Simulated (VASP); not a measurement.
# YRh (Pm-3m) in VASP: notebook

Runs on YRh. Level: r2SCAN. Tasks: single point.

Everything below comes from runs of VASP 6.6.1. Logs are shortened: lines on timing, memory, paths and dates and some standing lists are left out, and cuts for length are marked.

### 1 The cell of the first run

Symmetry: Pm-3m, No. 221, cubic system. The conventional cell has a = 3.347 Å, b = 3.347 Å, c = 3.347 Å, α = 90.00°, β = 90.00°, γ = 90.00°. Within 3.8 Å of Y (site symmetry m-3m) lie 8 Rh at 2.90 Å and 6 Y at 3.35 Å. Rh (site symmetry m-3m) has 8 Y at 2.90 Å and 6 Rh at 3.35 Å within 3.8 Å.

### 2 Single point, r2SCAN (18.74 Å³/atom)

Input file POSCAR:

```
YRh
1.0
    3.3468629394      0.0000000000      0.0000000000
    0.0000000000      3.3468629394      0.0000000000
    0.0000000000      0.0000000000      3.3468629394
Y Rh
1 1
Direct
    0.5000000000      0.5000000000      0.5000000000
    0.0000000000      0.0000000000      0.0000000000
```

Input file INCAR.step1:

```
SYSTEM = YRh
  PREC = Accurate
  ENCUT = 520
  ISMEAR = 0
  SIGMA = 0.1
  LREAL = .FALSE.
  LASPH = .TRUE.
  NELM = 60
  NBANDS = 20
  GGA = PE
  ALGO = Normal
  EDIFF = 1E-4
  LWAVE = .TRUE.
  LCHARG = .FALSE.
```

Input file INCAR.step2:

```
SYSTEM = YRh
  PREC = Accurate
  ENCUT = 520
  EDIFF = 1E-6
  ISMEAR = 0
  SIGMA = 0.1
  LREAL = .FALSE.
  LASPH = .TRUE.
  NELM = 60
  ALGO = Normal
  ISIF = 2
  LWAVE = .FALSE.
  LCHARG = .TRUE.
  METAGGA = R2SCAN
  LMIXTAU = .TRUE.
  LELF = .TRUE.
  LVHAR = .TRUE.
  NBANDS = 20
  ISTART = 1
```

Input file KPOINTS:

```
regular mesh
0
G
  12 12 12
  0 0 0
```

Potentials or basis: VASP PAW PBE potentials, release 64 (Y_sv, Rh_pv).

Launch:

```bash
cat potpaw_PBE.64/Y_sv/POTCAR potpaw_PBE.64/Rh_pv/POTCAR > POTCAR
cp INCAR.step1 INCAR
mpirun -np 1 vasp_std > vasp.out
cp INCAR.step2 INCAR
mpirun -np 1 vasp_std > vasp.out
```

OUTCAR:

```text
SYSTEM = YRh
   PREC = Accurate
   ENCUT = 520
   EDIFF = 1E-6
   ISMEAR = 0
   LREAL = .FALSE.
   LASPH = .TRUE.
   NELM = 60
   ISIF = 2
   METAGGA = R2SCAN
   ISTART = 1

 ion  position               nearest neighbor table
   1  0.500  0.500  0.500-   2 2.90   2 2.90   2 2.90   2 2.90   2 2.90   2 2.90   2 2.90   2 2.90

   2  0.000  0.000  0.000-   1 2.90   1 2.90   1 2.90   1 2.90   1 2.90   1 2.90   1 2.90   1 2.90

  LATTYP: Found a simple cubic cell.
 ALAT       =     3.3468629394

  Lattice vectors:

 A1 = (   3.3468629394,   0.0000000000,   0.0000000000)
 A2 = (   0.0000000000,   3.3468629394,   0.0000000000)
 A3 = (   0.0000000000,   0.0000000000,   3.3468629394)

Analysis of symmetry for initial positions (statically):
=====================================================================
 Subroutine PRICEL returns:
 Original cell was already a primitive cell.

 Routine SETGRP: Setting up the symmetry group for a
 simple cubic supercell.

 Subroutine GETGRP returns: Found 48 space group operations
 (whereof 48 operations were pure point group operations)
 out of a pool of 48 trial point group operations.

The static configuration has the point symmetry O_h .

Analysis of symmetry for dynamics (positions and initial velocities):
=====================================================================
 Subroutine PRICEL returns:
 Original cell was already a primitive cell.

 Routine SETGRP: Setting up the symmetry group for a
 simple cubic supercell.

 Subroutine GETGRP returns: Found 48 space group operations
 (whereof 48 operations were pure point group operations)
 out of a pool of 48 trial point group operations.

The dynamic configuration has the point symmetry O_h .

 Subroutine INISYM returns: Found 48 space group operations
 (whereof 48 operations are pure point group operations),
 and found     1 'primitive' translations

----------------------------------------------------------------------------------------

                                     Primitive cell

  volume of cell :      37.4899

  direct lattice vectors                    reciprocal lattice vectors
     3.346862939  0.000000000  0.000000000     0.298787258  0.000000000  0.000000000
     0.000000000  3.346862939  0.000000000     0.000000000  0.298787258  0.000000000
     0.000000000  0.000000000  3.346862939     0.000000000  0.000000000  0.298787258

  length of vectors
[... 80 lines left out ...]
   ENCUT  =  520.0 eV  38.22 Ry    6.18 a.u.   6.22  6.22  6.22*2*pi/ulx,y,z
   NELM   =     60;   NELMIN=  2; NELMDL=  0     # of ELM steps
   EDIFF  = 0.1E-05   stopping-criterion for ELM
   LREAL  =      F    real-space projection
   EDIFFG = 0.1E-04   stopping-criterion for IOM
   NSW    =      0    number of steps for IOM
   IBRION =     -1    ionic relax: 0-MD 1-quasi-New 2-CG
   NFREE  =      0    steps in history (QN), initial steepest desc. (CG)
   ISIF   =      2    stress and relaxation
   ISYM   =      2    0-nonsym 1-usesym 2-fastsym
   POTIM  = 0.5000    time-step for ionic-motion
   TEBEG  =    0.0;   TEEND  =   0.0 temperature during run
   PSTRESS=    0.0 pullay stress
   NELECT =      26.0000    total number of electrons
   NUPDOWN=      -1.0000    fix difference up-down
   EMIN   =  10.00;   EMAX   =-10.00  energy-range for DOS
   EFERMI =   0.00;   METHOD = LEGACY
   ISMEAR =     0;   SIGMA  =   0.10  broadening in eV -4-tet -1-fermi 0-gaus
   EFERMI_NEDOS =   21; number of points for ismear=-14 and -15
   IALGO  =     38    algorithm
   IMIX   =      4    mixing-type and parameters
     AMIX     =   0.40;   BMIX     =  1.00
     AMIX_MAG =   1.60;   BMIX_MAG =  1.00
  volume/ion in A,a.u.               =      18.74       126.50
  Fermi-wavevector in a.u.,A,eV,Ry     =   1.449088  2.738379 28.570266  2.099855
  Thomas-Fermi vector in A             =   2.566854
   LORBIT       =      0    0 simple, 1 ext, 2 COOP (PROOUT), +10 PAW based schemes
   METAGGA = R2SCAN    functional components
   LHFCALC =     F    Hartree Fock is set to
   AEXX    =    0.0000 exact exchange contribution
   IVDW    =     0    specifies the selected vdW correction
   LEPSILON=     F    determine dielectric tensor
   LRPA    =     F    only Hartree local field effects (RPA)
 non-spin polarized calculation
 Gauss-broadening in eV      SIGMA  =   0.10
  energy-cutoff  :      520.00
  volume of cell :       37.49
 maximum number of plane-waves:      1024
 NGX is ok and might be reduce to    28
   NGX = 13   NGY = 13   NGZ = 13

 number of electron      26.0000004 magnetization

 Free energy of the ion-electron system (eV)
  ---------------------------------------------------
  ext. energy  EPLUGINS =         0.00000000
  ---------------------------------------------------
  free energy    TOTEN  =       -46.14981030 eV

  energy without entropy =      -46.14347535  energy(sigma->0) =      -46.14664282

 E-fermi :   7.3372     XC(G=0): -12.8450

 val. band max:        7.3295952944   @ k =   0.5000   0.4167   0.4167
 cond. band min:       7.3442120127   @ k =   0.5000   0.2500   0.2500
 fundamental gap:      0.0146167183
 Fermi energy:         7.3372198964

 k-point     1 :       0.0000    0.0000    0.0000
  band No.  band energies     occupation
      1     -40.2041      2.00000
      2     -40.2041      2.00000
      3     -40.2041      2.00000
      4     -36.3257      2.00000
      5     -15.4552      2.00000
      6     -15.4552      2.00000
[... 541 lines left out ...]
     19      14.6227      0.00000
     20      18.8224      0.00000

 [... further k-points ...]

------------------------ aborting loop because EDIFF is reached ----------------------------------------

  FORCE on cell =-STRESS in cart. coord.  units (eV):
  Direction    XX          YY          ZZ          XY          YZ          ZX
  --------------------------------------------------------------------------------------
  -------------------------------------------------------------------------------------
  Total        1.9951542      1.9951542      1.9951542     -0.0000000     -0.0000000      0.0000000
  in kB       85.2654841     85.2654841     85.2654841     -0.0000000     -0.0000000      0.0000000
  external PRESSURE =      85.2654841 kB  Pullay stress =       0.0000000 kB

 VOLUME and BASIS-vectors are now :
 -----------------------------------------------------------------------------
  energy-cutoff  :      520.00
  volume of cell :       37.49
      direct lattice vectors                 reciprocal lattice vectors
     3.346862939  0.000000000  0.000000000     0.298787258  0.000000000  0.000000000
     0.000000000  3.346862939  0.000000000     0.000000000  0.298787258  0.000000000
     0.000000000  0.000000000  3.346862939     0.000000000  0.000000000  0.298787258

 POSITION                                       TOTAL-FORCE (eV/Angst)
 -----------------------------------------------------------------------------------
      1.67343      1.67343      1.67343         0.000000      0.000000      0.000000
      0.00000      0.00000      0.00000         0.000000      0.000000      0.000000
 -----------------------------------------------------------------------------------
    total drift:                               -0.000000      0.000000      0.000000

  FREE ENERGIE OF THE ION-ELECTRON SYSTEM (eV)
  ---------------------------------------------------
  free  energy   TOTEN  =       -46.1498102967 eV

  energy  without entropy=      -46.1434753507  energy(sigma->0) =      -46.14664282
```

OSZICAR.step1:

```text
N       E                     dE             d eps       ncg     rms          rms(c)
DAV:   1     0.204255695054E+03    0.20426E+03   -0.14854E+04  3384   0.134E+03
DAV:   2    -0.746449289513E+01   -0.21172E+03   -0.20679E+03  3684   0.379E+02
DAV:   3    -0.155681008467E+02   -0.81036E+01   -0.80069E+01  5368   0.637E+01
DAV:   4    -0.157353261948E+02   -0.16723E+00   -0.16699E+00  3968   0.668E+00
DAV:   5    -0.157382022919E+02   -0.28761E-02   -0.28758E-02  4304   0.702E-01    0.386E+01
DAV:   6    -0.153471888468E+02    0.39101E+00   -0.45743E-01  3984   0.530E+00    0.246E+01
DAV:   7    -0.152952447755E+02    0.51944E-01   -0.74284E-01  4464   0.643E+00    0.247E+00
DAV:   8    -0.152772161012E+02    0.18029E-01   -0.12072E-01  3836   0.284E+00    0.368E-01
DAV:   9    -0.152769868989E+02    0.22920E-03   -0.58049E-03  4044   0.583E-01    0.376E-01
DAV:  10    -0.152767978221E+02    0.18908E-03   -0.16549E-03  3844   0.213E-01    0.170E-01
DAV:  11    -0.152767694750E+02    0.28347E-04   -0.22996E-04  3008   0.968E-02
   1 F= -.15276769E+02 E0= -.15273481E+02  d E =-.657712E-02
```

It took 1.7 min on 1 thread of Intel Xeon 6975P-C (Granite Rapids), shared host; peak memory 0.23 GiB.

What came out:

```yaml
Free_energy: -46.1498 eV
Pressure: 8.5 GPa
Band_gap_on_the_k_mesh: zero (bands 13 and 14 overlap by 1.00 eV)
```

Levels at points of the mesh, in eV from the Fermi level:
| k point | band 11 | band 12 | band 13 | band 14 | band 15 | band 16 |
| --- | --- | --- | --- | --- | --- | --- |
| (0.00, 0.00, 0.00) | -1.99 | -1.99 | -1.99 | 2.53 | 2.53 | 6.48 |
| (0.50, 0.00, 0.00) | -2.16 | -2.16 | -1.64 | 0.46 | 0.52 | 2.53 |
| (0.50, 0.50, 0.00) | -3.07 | -0.75 | 0.30 | 1.92 | 1.92 | 3.24 |
| (0.50, 0.50, 0.50) | -1.23 | -1.23 | -1.23 | -0.70 | -0.70 | 5.53 |

Caveat: the cell stands under pressure; the PAW data sets were made with another functional, which shifts forces and pressure a little.

### 3 Single point, r2SCAN (19.34 Å³/atom)

This run uses another cell than the first one, of 19.34 Å³/atom.

Input file POSCAR:

```
YRh
1.0
    3.3820956647      0.0000000000      0.0000000000
    0.0000000000      3.3820956647      0.0000000000
    0.0000000000      0.0000000000      3.3820956647
Y Rh
1 1
Direct
    0.5000000000      0.5000000000      0.5000000000
    0.0000000000      0.0000000000      0.0000000000
```

Input file INCAR.step1:

```
SYSTEM = YRh
PREC     = Accurate       ! precision mode
ENCUT    = 520            ! plane-wave cutoff, eV
ISMEAR   = 0              ! smearing method
SIGMA    = 0.1            ! smearing width, eV
LREAL    = .False.        ! projectors in reciprocal space
LASPH    = .True.         ! aspherical terms in the spheres
NELM     = 100            ! most SCF steps
NBANDS   = 20             ! bands
GGA      = PE             ! functional
ALGO     = Normal         ! electronic algorithm
EDIFF    = 1E-4           ! SCF threshold, eV
LWAVE    = .True.         ! write WAVECAR
LCHARG   = .False.        ! write CHGCAR
```

Input file INCAR.step2:

```
SYSTEM = YRh
PREC     = Accurate       ! precision mode
ENCUT    = 520            ! plane-wave cutoff, eV
EDIFF    = 1E-6           ! SCF threshold, eV
ISMEAR   = 0              ! smearing method
SIGMA    = 0.1            ! smearing width, eV
LREAL    = .False.        ! projectors in reciprocal space
LASPH    = .True.         ! aspherical terms in the spheres
NELM     = 100            ! most SCF steps
ALGO     = Normal         ! electronic algorithm
ISIF     = 2              ! what is computed and relaxed
LWAVE    = .False.        ! write WAVECAR
LCHARG   = .True.         ! write CHGCAR
METAGGA  = R2SCAN         ! meta-GGA
LMIXTAU  = .True.       
LELF     = .True.         ! ELF
LVHAR    = .True.       
NBANDS   = 20             ! bands
ISTART   = 1
```

Input file KPOINTS:

```
Automatic mesh
0
Gamma
  12 12 12
  0 0 0
```

Potentials or basis: VASP PAW PBE potentials, release 64 (Y_sv, Rh_pv).

Launch:

```bash
cat potpaw_PBE.64/Y_sv/POTCAR potpaw_PBE.64/Rh_pv/POTCAR > POTCAR
cp INCAR.step1 INCAR
mpirun -np 1 vasp_std > vasp.out
cp INCAR.step2 INCAR
mpirun -np 1 vasp_std > vasp.out
```

OUTCAR:

```text
SYSTEM = YRh
   PREC = Accurate
   ENCUT = 520
   EDIFF = 1E-6
   ISMEAR = 0
   LREAL = .False.
   LASPH = .True.
   NELM = 100
   ISIF = 2
   METAGGA = R2SCAN
   ISTART = 1

 ion  position               nearest neighbor table
   1  0.500  0.500  0.500-   2 2.93   2 2.93   2 2.93   2 2.93   2 2.93   2 2.93   2 2.93   2 2.93

   2  0.000  0.000  0.000-   1 2.93   1 2.93   1 2.93   1 2.93   1 2.93   1 2.93   1 2.93   1 2.93

  LATTYP: Found a simple cubic cell.
 ALAT       =     3.3820956647

  Lattice vectors:

 A1 = (   3.3820956647,   0.0000000000,   0.0000000000)
 A2 = (   0.0000000000,   3.3820956647,   0.0000000000)
 A3 = (   0.0000000000,   0.0000000000,   3.3820956647)

Analysis of symmetry for initial positions (statically):
=====================================================================
 Subroutine PRICEL returns:
 Original cell was already a primitive cell.

 Routine SETGRP: Setting up the symmetry group for a
 simple cubic supercell.

 Subroutine GETGRP returns: Found 48 space group operations
 (whereof 48 operations were pure point group operations)
 out of a pool of 48 trial point group operations.

The static configuration has the point symmetry O_h .
[... 158 lines left out ...]
  free energy    TOTEN  =       -46.19628941 eV

  energy without entropy =      -46.18979789  energy(sigma->0) =      -46.19304365

 E-fermi :   7.0035     XC(G=0): -12.6619

 val. band max:        7.0025917152   @ k =   0.5000   0.2500   0.2500
 cond. band min:       7.0104281601   @ k =   0.5000   0.3333   0.1667
 fundamental gap:      0.0078364448
 Fermi energy:         7.0034975535

 k-point     1 :       0.0000    0.0000    0.0000
  band No.  band energies     occupation
      1     -40.4607      2.00000
      2     -40.4607      2.00000
      3     -40.4607      2.00000
      4     -36.7095      2.00000
      5     -15.8502      2.00000
      6     -15.8502      2.00000
[... 541 lines left out ...]
     19      14.1181      0.00000
     20      18.1701      0.00000

 [... further k-points ...]

------------------------ aborting loop because EDIFF is reached ----------------------------------------

  FORCE on cell =-STRESS in cart. coord.  units (eV):
  Direction    XX          YY          ZZ          XY          YZ          ZX
  --------------------------------------------------------------------------------------
  -------------------------------------------------------------------------------------
  Total        0.9774478      0.9774478      0.9774478      0.0000000     -0.0000000      0.0000000
  in kB       40.4805567     40.4805567     40.4805567      0.0000000     -0.0000000      0.0000000
  external PRESSURE =      40.4805567 kB  Pullay stress =       0.0000000 kB

 VOLUME and BASIS-vectors are now :
 -----------------------------------------------------------------------------
  energy-cutoff  :      520.00
  volume of cell :       38.69
      direct lattice vectors                 reciprocal lattice vectors
     3.382095665  0.000000000  0.000000000     0.295674664  0.000000000  0.000000000
     0.000000000  3.382095665  0.000000000     0.000000000  0.295674664  0.000000000
     0.000000000  0.000000000  3.382095665     0.000000000  0.000000000  0.295674664

 POSITION                                       TOTAL-FORCE (eV/Angst)
 -----------------------------------------------------------------------------------
      1.69105      1.69105      1.69105         0.000000      0.000000      0.000000
      0.00000      0.00000      0.00000         0.000000      0.000000      0.000000
 -----------------------------------------------------------------------------------
    total drift:                               -0.000000      0.000000      0.000000

  FREE ENERGIE OF THE ION-ELECTRON SYSTEM (eV)
  ---------------------------------------------------
  free  energy   TOTEN  =       -46.1962894088 eV

  energy  without entropy=      -46.1897978946  energy(sigma->0) =      -46.19304365
```

OUTCAR.step1:

```text
SYSTEM = YRh
   PREC = Accurate
   ENCUT = 520
   ISMEAR = 0
   LREAL = .False.
   LASPH = .True.
[... 775 lines left out ...]
      1.69105      1.69105      1.69105         0.000000      0.000000      0.000000
      0.00000      0.00000      0.00000         0.000000      0.000000      0.000000
 -----------------------------------------------------------------------------------
    total drift:                               -0.000000      0.000000      0.000000

  FREE ENERGIE OF THE ION-ELECTRON SYSTEM (eV)
  ---------------------------------------------------
  free  energy   TOTEN  =       -15.3330103359 eV

  energy  without entropy=      -15.3262353751  energy(sigma->0) =      -15.32962286
```

OSZICAR.step1:

```text
N       E                     dE             d eps       ncg     rms          rms(c)
DAV:   1     0.200350736744E+03    0.20035E+03   -0.14934E+04  3368   0.134E+03
DAV:   2    -0.768507274338E+01   -0.20804E+03   -0.20309E+03  3680   0.373E+02
DAV:   3    -0.156693238027E+02   -0.79843E+01   -0.79024E+01  5440   0.628E+01
DAV:   4    -0.158175709341E+02   -0.14825E+00   -0.14802E+00  3952   0.639E+00
DAV:   5    -0.158204817669E+02   -0.29108E-02   -0.29106E-02  4408   0.692E-01    0.365E+01
DAV:   6    -0.154108004330E+02    0.40968E+00   -0.47199E-01  3984   0.512E+00    0.238E+01
DAV:   7    -0.153654733299E+02    0.45327E-01   -0.92851E-01  4308   0.753E+00    0.251E+00
DAV:   8    -0.153509004412E+02    0.14573E-01   -0.38576E-01  3836   0.402E+00    0.292E+00
DAV:   9    -0.153333552211E+02    0.17545E-01   -0.11985E-01  3920   0.170E+00    0.341E-01
DAV:  10    -0.153330278163E+02    0.32740E-03   -0.32499E-03  3772   0.358E-01    0.774E-02
DAV:  11    -0.153330103359E+02    0.17480E-04   -0.17345E-04  2692   0.972E-02
   1 F= -.15333010E+02 E0= -.15329623E+02  d E =-.677496E-02
```

Run time: 100 s. Hardware: 1 thread of Intel Xeon 6975P-C (Granite Rapids), shared host; peak memory 0.23 GiB.

Results:

| Quantity | Value |
| --- | --- |
| Free energy | -46.1963 eV |
| Pressure | 4.0 GPa |
| Band gap on the k mesh | zero (bands 13 and 14 overlap by 0.97 eV) |

Caveat: the cell stands under pressure; the PAW data sets were made with another functional, which shifts forces and pressure a little.

### 4 Single point, r2SCAN (20.54 Å³/atom)

This run uses another cell than the first one, of 20.54 Å³/atom.

Input file POSCAR:

```
YRh
1.0
    3.4504392430      0.0000000000      0.0000000000
    0.0000000000      3.4504392430      0.0000000000
    0.0000000000      0.0000000000      3.4504392430
Y Rh
1 1
Direct
    0.5000000000      0.5000000000      0.5000000000
    0.0000000000      0.0000000000      0.0000000000
```

Input file INCAR.step1:

```
SYSTEM = YRh
PREC = Accurate
ENCUT = 520
ISMEAR = 0
SIGMA = 0.1
LREAL = .False.
LASPH = .True.
NELM = 60
NBANDS = 20
GGA = PE
ALGO = Normal
EDIFF = 1E-4
LWAVE = .True.
LCHARG = .False.
```

Input file INCAR.step2:

```
SYSTEM = YRh
PREC = Accurate
ENCUT = 520
EDIFF = 1E-6
ISMEAR = 0
SIGMA = 0.1
LREAL = .False.
LASPH = .True.
NELM = 60
ALGO = Normal
ISIF = 2
LWAVE = .False.
LCHARG = .True.
METAGGA = R2SCAN
LMIXTAU = .True.
LELF = .True.
LVHAR = .True.
NBANDS = 20
ISTART = 1
```

Input file KPOINTS:

```
regular mesh
0
Gamma
  12 12 12
  0 0 0
```

Launch:

```bash
cat potpaw_PBE.64/Y_sv/POTCAR potpaw_PBE.64/Rh_pv/POTCAR > POTCAR
cp INCAR.step1 INCAR
mpirun -np 1 vasp_std > vasp.out
cp INCAR.step2 INCAR
mpirun -np 1 vasp_std > vasp.out
```

It took 1.7 min on 1 thread of Intel Xeon 6975P-C (Granite Rapids), shared host; peak memory 0.23 GiB.

Results (log left out):

* Free energy: -46.2009 eV
* Pressure: -3.0 GPa
* Band gap on the k mesh: zero (bands 13 and 14 overlap by 0.89 eV)

Levels at points of the mesh, in eV from the Fermi level:
| k point | band 11 | band 12 | band 13 | band 14 | band 15 | band 16 |
| --- | --- | --- | --- | --- | --- | --- |
| (0.00, 0.00, 0.00) | -1.73 | -1.73 | -1.73 | 2.43 | 2.43 | 6.01 |
| (0.50, 0.00, 0.00) | -1.92 | -1.92 | -1.43 | 0.37 | 0.68 | 2.52 |
| (0.50, 0.50, 0.00) | -2.67 | -0.65 | 0.29 | 1.64 | 1.64 | 3.05 |
| (0.50, 0.50, 0.50) | -0.96 | -0.96 | -0.96 | -0.60 | -0.60 | 5.04 |

Caveat: the cell stands under tension; the PAW data sets were made with another functional, which shifts forces and pressure a little.

(Continued in part 2 of 2.)
